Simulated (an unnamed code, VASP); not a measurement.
# Cross-check of Na15Cr8O32 (V_Na hop (3.8 A)) between VASP and the unnamed code

Wanted: the spread between two codes on one cell, functional and k mesh. The unnamed-code run is a path of several images between two structures; VASP solves one of them, and the two are compared there.

Calculated with the unnamed code; plane waves, with VASP 6.6.1 beside it; PBEsol.

## (1) Starting point

The cell holds 55 atoms: 15 Na, 8 Cr and 32 O. Its edges and angles: a = 11.628 Å, b = 9.203 Å, c = 10.917 Å, α = 70.0°, β = 48.1°, γ = 61.9°. It derives from Na2CrO4 (Na2CrO4 (Cmcm)). Nearest the centre at fractional (0.359, 0.516, 0.734): O53 at 1.66 Å, Na9 at 1.84 Å, O37 at 2.13 Å, O31 at 2.52 Å, O43 at 2.73 Å, Cr21 at 2.87 Å, Cr20 at 2.98 Å, O24 at 3.05 Å. The cell carries charge −1.

## (2) the unnamed code: path of images, PBEsol

The unnamed code runs on its default PAW (the set named soft_2) files.

With cell and atoms fixed, the geometry can't cause a difference; cores, projectors, grids and the points listed under the comparison can.

File input.yaml:

```yaml
crystal:
  lattice:
    - [0.0, 9.21092277, 7.09648259]
    - [5.85930775, 0.0, 7.09648259]
    - [5.85930775, 9.21092277, 0.0]
  atoms:
    - { symbol: Na, position: [0.03159853, 0.21770801, 0.28299875] }
    - { symbol: Na, position: [0.03262466, 0.21853609, 0.78215528] }
    - { symbol: Na, position: [0.53122268, 0.716627, 0.28353823] }
    - { symbol: Na, position: [0.53186168, 0.71757586, 0.78322775] }
    - { symbol: Na, position: [0.4596492, 0.28993954, 0.22954873] }
    - { symbol: Na, position: [0.96537137, 0.78438963, 0.21588639] }
    - { symbol: Na, position: [0.97984696, 0.76965127, 0.70893275] }
    - { symbol: Na, position: [0.24839028, 0.75378546, 0.24570742] }
    - { symbol: Na, position: [0.25585348, 0.7409926, 0.74826454] }
    - { symbol: Na, position: [0.74547028, 0.25135053, 0.25868144] }
    - { symbol: Na, position: [0.74135756, 0.24746385, 0.75204183] }
    - { symbol: Na, position: [0.00880528, 0.49377231, -0.00450936] }
    - { symbol: Na, position: [-0.0042281, 0.50112595, 0.49822512] }
    - { symbol: Na, position: [0.50192759, 0.00833836, -0.00855754] }
    - { symbol: Na, position: [0.49810963, 0.00387529, 0.50596017] }
    - { symbol: Cr, position: [0.19803442, 0.05137749, 0.44807117] }
    - { symbol: Cr, position: [0.19469974, 0.04926121, 0.95005133] }
    - { symbol: Cr, position: [0.70028652, 0.55507321, 0.44448028] }
    - { symbol: Cr, position: [0.69826018, 0.55139083, 0.94814955] }
    - { symbol: Cr, position: [0.30382062, 0.4457765, 0.0540158] }
    - { symbol: Cr, position: [0.29663684, 0.45280729, 0.54649994] }
    - { symbol: Cr, position: [0.80117834, 0.94836514, 0.05096819] }
    - { symbol: Cr, position: [0.80414047, 0.94523575, 0.55347104] }
    - { symbol: O, position: [0.15913167, 0.40227221, 0.09654891] }
    - { symbol: O, position: [0.1501903, 0.41104433, 0.58935471] }
    - { symbol: O, position: [0.65573723, 0.9062598, 0.09358839] }
    - { symbol: O, position: [0.65824471, 0.90296399, 0.59720419] }
    - { symbol: O, position: [0.14979318, 0.90373181, 0.09563592] }
    - { symbol: O, position: [0.15823623, 0.90473628, 0.59170022] }
    - { symbol: O, position: [0.65536051, 0.40784686, 0.09485363] }
    - { symbol: O, position: [0.66425544, 0.41175265, 0.5878673] }
    - { symbol: O, position: [0.34233606, 0.09357707, 0.40752476] }
    - { symbol: O, position: [0.33896799, 0.08452687, 0.91293907] }
    - { symbol: O, position: [0.84637136, 0.59961194, 0.3988531] }
    - { symbol: O, position: [0.8454908, 0.59061616, 0.90470416] }
    - { symbol: O, position: [0.33935075, 0.59841155, 0.40030585] }
    - { symbol: O, position: [0.34743449, 0.59020881, 0.90809966] }
    - { symbol: O, position: [0.84663863, 0.09074388, 0.40861557] }
    - { symbol: O, position: [0.8438368, 0.09323991, 0.90548075] }
    - { symbol: O, position: [0.02858016, 0.21870502, 0.01203439] }
    - { symbol: O, position: [0.02988042, 0.21735794, 0.51192393] }
    - { symbol: O, position: [0.53268559, 0.71993347, 0.00932795] }
    - { symbol: O, position: [0.53123, 0.72154809, 0.5090445] }
    - { symbol: O, position: [0.46257708, 0.28624767, 0.47778757] }
    - { symbol: O, position: [0.46946531, 0.28005376, 1.00244262] }
    - { symbol: O, position: [0.97149646, 0.77773262, 0.485271] }
    - { symbol: O, position: [0.96812675, 0.78107403, 0.98908595] }
    - { symbol: O, position: [0.26091834, 0.99060917, 0.27999908] }
    - { symbol: O, position: [0.25819585, 0.98798344, 0.78121462] }
    - { symbol: O, position: [0.76141177, 0.49058486, 0.27841879] }
    - { symbol: O, position: [0.75870904, 0.48793179, 0.78264903] }
    - { symbol: O, position: [0.23565985, 0.51419063, 0.22131065] }
    - { symbol: O, position: [0.22829753, 0.52163379, 0.71249148] }
    - { symbol: O, position: [0.7391102, 0.01081852, 0.21791675] }
    - { symbol: O, position: [0.75259553, -0.00289778, 0.71899448] }
total_charge: -1
basis:
  ecutwfc: 420
  xc_grid: 2
hamiltonian:
  xc: pbesol
kpoints:
  mp_grid: { grid: [1, 1, 1], shift: [0.25, 0.25, 0.25] }
scf:
  occupations: { method: fixed }
  max_iter: 150
output:
  forces: true
neb:
  images: 5
  f_tol: 0.04
  climbing: true
  initial_path: idpp
  max_iterations: 45
  order_check: false
  final_atoms:
    - { symbol: Na, position: [0.03019051, 0.21410876, 0.28728874] }
    - { symbol: Na, position: [0.04432212, 0.1894428, 0.77654632] }
    - { symbol: Na, position: [0.50610472, 0.72694401, 0.31640812] }
    - { symbol: Na, position: [0.51307673, 0.72304148, 0.77936458] }
    - { symbol: Na, position: [0.46820151, 0.28651175, 0.21459159] }
    - { symbol: Na, position: [0.98956099, 0.77568041, 0.19026305] }
    - { symbol: Na, position: [0.98453743, 0.77830525, 0.72317034] }
    - { symbol: Na, position: [0.24998724, 0.75023784, 0.2500589] }
    - { symbol: Na, position: [0.45004727, 0.31584236, 0.72745742] }
    - { symbol: Na, position: [0.74854308, 0.2509672, 0.25158178] }
    - { symbol: Na, position: [0.74936622, 0.24936595, 0.75093732] }
    - { symbol: Na, position: [-0.00532864, 0.49919161, 0.00326348] }
    - { symbol: Na, position: [-0.00273226, 0.50213205, 0.50271498] }
    - { symbol: Na, position: [0.50257448, -0.00301266, -0.00223204] }
    - { symbol: Na, position: [0.50258297, 0.00255685, 0.4997277] }
    - { symbol: Cr, position: [0.20042989, 0.05638227, 0.44371216] }
    - { symbol: Cr, position: [0.20210155, 0.06009792, 0.94699638] }
    - { symbol: Cr, position: [0.70790325, 0.55348763, 0.44163724] }
    - { symbol: Cr, position: [0.69529225, 0.55564388, 0.94437255] }
    - { symbol: Cr, position: [0.299498, 0.4426934, 0.05666778] }
    - { symbol: Cr, position: [0.29640769, 0.44103827, 0.55410493] }
    - { symbol: Cr, position: [0.79070191, 0.94620102, 0.06082169] }
    - { symbol: Cr, position: [0.80439807, 0.94367804, 0.55619586] }
    - { symbol: O, position: [0.15403982, 0.39987157, 0.09956119] }
    - { symbol: O, position: [0.16052728, 0.38794135, 0.58922495] }
    - { symbol: O, position: [0.6376708, 0.91002898, 0.11321438] }
    - { symbol: O, position: [0.65875817, 0.89917558, 0.60196251] }
    - { symbol: O, position: [0.1669713, 0.90850346, 0.08701231] }
    - { symbol: O, position: [0.16373886, 0.91142189, 0.58647054] }
    - { symbol: O, position: [0.65627155, 0.41003906, 0.09019705] }
    - { symbol: O, position: [0.66279002, 0.41163833, 0.59144348] }
    - { symbol: O, position: [0.34620919, 0.09888466, 0.40049817] }
    - { symbol: O, position: [0.33960484, 0.11184156, 0.91015659] }
    - { symbol: O, position: [0.86240254, 0.58793986, 0.3878336] }
    - { symbol: O, position: [0.84059993, 0.60046773, 0.89895833] }
    - { symbol: O, position: [0.33383924, 0.59066411, 0.41206477] }
    - { symbol: O, position: [0.33907643, 0.58475244, 0.91102147] }
    - { symbol: O, position: [0.84321499, 0.08947712, 0.41057461] }
    - { symbol: O, position: [0.83750435, 0.08605228, 0.90906763] }
    - { symbol: O, position: [0.02824249, 0.21965545, 0.01295109] }
    - { symbol: O, position: [0.03060433, 0.22141673, 0.51016672] }
    - { symbol: O, position: [0.5267874, 0.72072782, 0.00743513] }
    - { symbol: O, position: [0.54800082, 0.72445014, 0.50405096] }
    - { symbol: O, position: [0.46971012, 0.28151884, 0.49146398] }
    - { symbol: O, position: [0.46843259, 0.27691292, 0.9930069] }
    - { symbol: O, position: [0.97299644, 0.77855228, 0.49170949] }
    - { symbol: O, position: [0.95053324, 0.77540411, 1.00135567] }
    - { symbol: O, position: [0.26090139, 0.9920846, 0.27824449] }
    - { symbol: O, position: [0.27207204, 1.00058361, 0.77643264] }
    - { symbol: O, position: [0.756154, 0.49089084, 0.28243905] }
    - { symbol: O, position: [0.75516932, 0.49167472, 0.77959031] }
    - { symbol: O, position: [0.23785998, 0.50979169, 0.22138368] }
    - { symbol: O, position: [0.22344729, 0.50350829, 0.72481174] }
    - { symbol: O, position: [0.73963259, 0.01211179, 0.22007638] }
    - { symbol: O, position: [0.74587645, 0.00622701, 0.72093648] }
```

The run is started by

```
$ dft run input.yaml --threads 16 --pin off --max-ram 26378MiB --backend cpu --events-out ev --progress --plain --runs-dir out
```

Numbers of over 12 decimals in the logs are rounded to 6 here.

Output:

```text
Warning: neb: disabling space-group detection — the band's intermediate images generally break the endpoint symmetry, so the full k-mesh is solved, and no spatial operation symmetrises the density, except that a semilocal band can use its path's symmetry ahead of convergence
Engine: dft, aarch64-unknown-linux-gnu
Pseudopotentials: kind: paw
Pseudopotential: Na, paw, valence charge 9, recommended cutoff 420 eV (normal), Na.paw
Pseudopotential: Cr, paw, valence charge 14, recommended cutoff 420 eV (normal), Cr.paw
Pseudopotential: O, paw, valence charge 6, recommended cutoff 420 eV (normal), O.paw
Functional definition: PBEsol
  exchange = pbesol_x
  correlation = pbesol_c
parallel-image band execution: 5 concurrent image workers
NEB image 0
Crystal: 55 atoms, lattice volume = 765.989 Å³
Basis set: ecut = 420 eV, 15027 PW (Γ), exchange–correlation on 160×128×150 points (8 copies of the dense FFT grid, shifted against one another)
Bands: 275, of which v1, the nominal top of the filled ones, is band 220 counted from 1 (219 counted from 0)
Symmetry: 1 space group operations
k-points: 1
Non-local potential: Na, projectors of the file, l = 0: 3, l = 1: 2, l = 2: 1
Non-local potential: Cr, projectors of the file, l = 0: 3, l = 1: 2, l = 2: 3, l = 3: 1
Non-local potential: O, projectors of the file, l = 0: 2, l = 1: 2, l = 2: 1
PAW form: soft (Blöchl's): semilocal exchange-correlation on the pseudo side does not see the compensation charge
PAW frozen core: Na, regenerated for the run's functional, and the local potential with it (the file was generated under x = pbe(κ = 0.804, μ = 0.219515), c = pbe(β = 0.066725))
PAW frozen core: Cr, regenerated for the run's functional, and the local potential with it (the file was generated under x = pbe(κ = 0.804, μ = 0.219515), c = pbe(β = 0.066725))
PAW frozen core: O, regenerated for the run's functional, and the local potential with it (the file was generated under x = pbe(κ = 0.804, μ = 0.219515), c = pbe(β = 0.066725))
PAW one-centre angular grid: Na, 110 points (default); XC on 64 Gauss nodes
PAW one-centre angular grid: Cr, 590 points (default); XC on 64 Gauss nodes
PAW one-centre angular grid: O, 110 points (default); XC on 64 Gauss nodes
Initial density: superposition of atomic densities (neutral atoms scaled as one to the charged cell's electrons: chi_scale 0, normalization atom), corrected by the library's trained network
Initial wavefunctions: pseudopotential atomic-orbital guess
Functional: x = pbesol(κ = 0.804, μ = 0.123457), c = pbesol(β = 0.046)
SCF iter   1: F=—  HF=-66899.880455 eV  |F-HF|=—  |Δ(HF+E_count)|=         —  Δρ=1.42e-2  dr2=1.11e0  ethr=1.77e-3  ⟨swp⟩=4.0  Hψ=783  notcnv=0  defer=44
preconditioner: auto → Resta (q_TF=auto, 2.487 Å⁻¹)  ε∞=3.9  [insulator: Δε(μ)=2.939 eV  Ē_g=14.741 eV  n_scr=214 (ndim 8)  ℏωp=25.0 eV  f_vac=0.163  ε∞_Penn≈3.9]
SCF iter   2: F=—  HF=-66899.540838 eV  |F-HF|=—  |Δ(HF+E_count)|=   3.40e-1  Δρ=5.88e-3  dr2=2.78e-1  ethr=2.53e-4  ⟨swp⟩=3.0  Hψ=525  notcnv=0  defer=44
SCF iter   3: F=—  HF=-66899.581598 eV  |F-HF|=—  |Δ(HF+E_count)|=   4.08e-2  Δρ=9.10e-3  dr2=6.94e-1  ethr=6.32e-5  ⟨swp⟩=3.0  Hψ=445  notcnv=0  defer=53  recentre
SCF iter   4: F=—  HF=-66899.507000 eV  |F-HF|=—  |Δ(HF+E_count)|=   7.46e-2  Δρ=1.15e-3  dr2=1.19e-2  ethr=6.32e-5  ⟨swp⟩=2.0  Hψ=333  notcnv=0  defer=52
SCF iter   5: F=—  HF=-66899.508960 eV  |F-HF|=—  |Δ(HF+E_count)|=   1.96e-3  Δρ=1.10e-3  dr2=1.02e-2  ethr=2.72e-6  ⟨swp⟩=2.0  Hψ=356  notcnv=0  defer=53
SCF iter   6: F=—  HF=-66899.507979 eV  |F-HF|=—  |Δ(HF+E_count)|=   9.80e-4  Δρ=2.80e-4  dr2=6.31e-4  ethr=2.32e-6  ⟨swp⟩=2.0  Hψ=337  notcnv=0  defer=53
SCF iter   7: F=—  HF=-66899.508318 eV  |F-HF|=—  |Δ(HF+E_count)|=   3.39e-4  Δρ=2.89e-4  dr2=7.42e-4  ethr=1.43e-7  ⟨swp⟩=2.0  Hψ=344  notcnv=0  defer=46
SCF iter   8: F=—  HF=-66899.508314 eV  |F-HF|=—  |Δ(HF+E_count)|=   4.09e-6  Δρ=1.70e-4  dr2=2.61e-4  ethr=1.43e-7  ⟨swp⟩=2.0  Hψ=330  notcnv=0  defer=46
SCF iter   9: F=—  HF=-66899.508303 eV  |F-HF|=—  |Δ(HF+E_count)|=   1.03e-5  Δρ=8.42e-5  dr2=7.17e-5  ethr=5.93e-8  ⟨swp⟩=2.0  Hψ=286  notcnv=0  defer=41
SCF iter  10: F=—  HF=-66899.508530 eV  |F-HF|=—  |Δ(HF+E_count)|=   2.27e-4  Δρ=3.23e-5  dr2=1.19e-5  ethr=1.63e-8  ⟨swp⟩=1.0  Hψ=275  notcnv=0  defer=41
SCF iter  11: F=—  HF=-66899.508534 eV  |F-HF|=—  |Δ(HF+E_count)|=   4.49e-6  Δρ=1.44e-5  dr2=2.00e-6  ethr=2.71e-9  ⟨swp⟩=2.0  Hψ=329  notcnv=0  defer=41
SCF iter  12: F=—  HF=-66899.508535 eV  |F-HF|=—  |Δ(HF+E_count)|=   6.45e-7  Δρ=1.53e-5  dr2=2.10e-6  ethr=4.54e-10  ⟨swp⟩=2.0  Hψ=427  notcnv=0  defer=41
SCF iter  13: F=—  HF=-66899.508535 eV  |F-HF|=—  |Δ(HF+E_count)|=   3.00e-8  Δρ=7.20e-6  dr2=5.25e-7  ethr=4.54e-10  ⟨swp⟩=2.0  Hψ=279  notcnv=0  defer=41
[...]
atom  45  O      0.00838024    -0.00487962     0.00453489
  atom  46  O     -0.00699975     0.02291274    -0.00340046
  atom  47  O     -0.00897859     0.00942771     0.00034040
  atom  48  O      0.00577926    -0.00095775     0.00187564
  atom  49  O     -0.00106408    -0.00866250    -0.00663493
  atom  50  O      0.01076682     0.00253445    -0.00785568
  atom  51  O     -0.00953870     0.00063507    -0.00526175
  atom  52  O      0.00635028     0.00033479     0.00981037
  atom  53  O     -0.00865256    -0.01254907    -0.00869249
  atom  54  O     -0.00568958    -0.00092169     0.00324865
  atom  55  O     -0.01099181    -0.01340719    -0.00139355
  max |Σ_I F_I| component: 1.82e-4 eV/Å
--- Band table (eV) ---
  k-point 0: bands = [... 216 lower, 2.5477, 2.5566, 2.5851, 2.7181, 5.5641, 5.5794, 5.6736, 5.7358, ... 51 higher]
this run last wrote the band of iteration 8 to <dir>
--- NEB band (7 images, 8 band iterations, 522 SCF iterations) ---
  forward barrier  = 0.610117 eV
  backward barrier = 0.238037 eV
  climbing image's point = of an order that was not read
  energies are F+E_penalty+E_count in eV, relative to image 0
  image     s (Å)  Δ vs image 0  max|band force component| (eV/Å)
      0    0.0000      0.000000                                 —
      1    0.6928      0.077204                          3.384e-2
      2    1.3854      0.355264                          2.877e-2
      3    2.0777      0.546666                          2.733e-2
  *   4    2.7698      0.610117                          3.900e-2
      5    3.5890      0.474765                          2.807e-2
      6    4.4082      0.372080                                 —
  climbing-image geometry (image 4):
  cell:  # Å, volume = 765.9891 Å³
    - [0.0, 9.21092277, 7.09648259]
    - [5.85930775, 0.0, 7.09648259]
    - [5.85930775, 9.21092277, 0.0]
  atoms:
    - { symbol: Na, position: [0.040541, 0.207169, 0.278401] }
    - { symbol: Na, position: [0.052163, 0.182841, 0.770886] }
    - { symbol: Na, position: [0.512638, 0.721197, 0.297965] }
    - { symbol: Na, position: [0.503697, 0.742221, 0.800129] }
    - { symbol: Na, position: [0.466949, 0.281822, 0.228640] }
    - { symbol: Na, position: [0.983641, 0.788334, 0.194390] }
    - { symbol: Na, position: [0.980625, 0.776722, 0.721632] }
    - { symbol: Na, position: [0.245791, 0.754085, 0.250213] }
    - { symbol: Na, position: [0.407746, 0.481041, 0.717417] }
    - { symbol: Na, position: [0.747525, 0.248939, 0.254649] }
    - { symbol: Na, position: [0.746728, 0.246219, 0.752799] }
    - { symbol: Na, position: [-0.00432425, 0.497629, 0.00024727] }
    - { symbol: Na, position: [-0.015361, 0.504878, 0.506415] }
    - { symbol: Na, position: [0.503968, 0.0030239, -0.00612296] }
    - { symbol: Na, position: [0.504863, -0.00542458, 0.500861] }
    - { symbol: Cr, position: [0.201115, 0.051807, 0.444673] }
    - { symbol: Cr, position: [0.200092, 0.063025, 0.948573] }
    - { symbol: Cr, position: [0.712114, 0.552729, 0.433910] }
    - { symbol: Cr, position: [0.693109, 0.554442, 0.947397] }
    - { symbol: Cr, position: [0.300982, 0.442051, 0.066053] }
    - { symbol: Cr, position: [0.288595, 0.443398, 0.548672] }
    - { symbol: Cr, position: [0.794294, 0.944786, 0.057729] }
    - { symbol: Cr, position: [0.804487, 0.944184, 0.555277] }
    - { symbol: O, position: [0.157613, 0.405464, 0.098678] }
    - { symbol: O, position: [0.155973, 0.388031, 0.580643] }
    - { symbol: O, position: [0.645225, 0.904764, 0.105801] }
    - { symbol: O, position: [0.657656, 0.901468, 0.601319] }
    - { symbol: O, position: [0.164926, 0.910568, 0.088618] }
    - { symbol: O, position: [0.159413, 0.908544, 0.589053] }
    - { symbol: O, position: [0.653906, 0.410281, 0.094188] }
    - { symbol: O, position: [0.685306, 0.401662, 0.573457] }
    - { symbol: O, position: [0.347020, 0.090228, 0.405488] }
    - { symbol: O, position: [0.330244, 0.116728, 0.921277] }
    - { symbol: O, position: [0.853834, 0.607988, 0.383182] }
    - { symbol: O, position: [0.841717, 0.596253, 0.897745] }
    - { symbol: O, position: [0.329621, 0.591945, 0.406251] }
    - { symbol: O, position: [0.352013, 0.583427, 0.917090] }
    - { symbol: O, position: [0.847199, 0.087882, 0.407879] }
    - { symbol: O, position: [0.841567, 0.084631, 0.906315] }
    - { symbol: O, position: [0.025157, 0.220536, 0.011411] }
    - { symbol: O, position: [0.033674, 0.218873, 0.506866] }
    - { symbol: O, position: [0.526103, 0.722486, 0.013054] }
    - { symbol: O, position: [0.534614, 0.706739, 0.511724] }
    - { symbol: O, position: [0.461876, 0.286179, 0.484712] }
    - { symbol: O, position: [0.465185, 0.274162, 1.012053] }
    - { symbol: O, position: [0.971272, 0.777013, 0.489221] }
    - { symbol: O, position: [0.955724, 0.775581, 1.000395] }
    - { symbol: O, position: [0.265112, 0.987213, 0.277406] }
    - { symbol: O, position: [0.278286, 0.999597, 0.775336] }
    - { symbol: O, position: [0.764354, 0.491166, 0.272127] }
    - { symbol: O, position: [0.746447, 0.493360, 0.784964] }
    - { symbol: O, position: [0.231530, 0.509813, 0.233218] }
    - { symbol: O, position: [0.206996, 0.512829, 0.721285] }
    - { symbol: O, position: [0.736734, 0.012821, 0.219979] }
    - { symbol: O, position: [0.751742, 0.000971543, 0.719439] }
```

Wall time 5.1 min (16 threads of Arm Neoverse N1, shared host); peak memory 6 GiB.

(Part 1 of 3 ends here.)

[Lines on the potential files, build, host, timing and source positions are cut from VASP's logs without a mark.]

[Logs are printed without paths, hosts, clocks, repeated set-up lines and the standing remarks that a program may print on its own settings, such as how far it seeks lower states.]

[Hosts, paths, dates, database ids (printed as entryN), source tags and the programs' standing remarks are cut or masked in the printed files.]

[VASP runs that did not converge can be left out without a line of their own.]
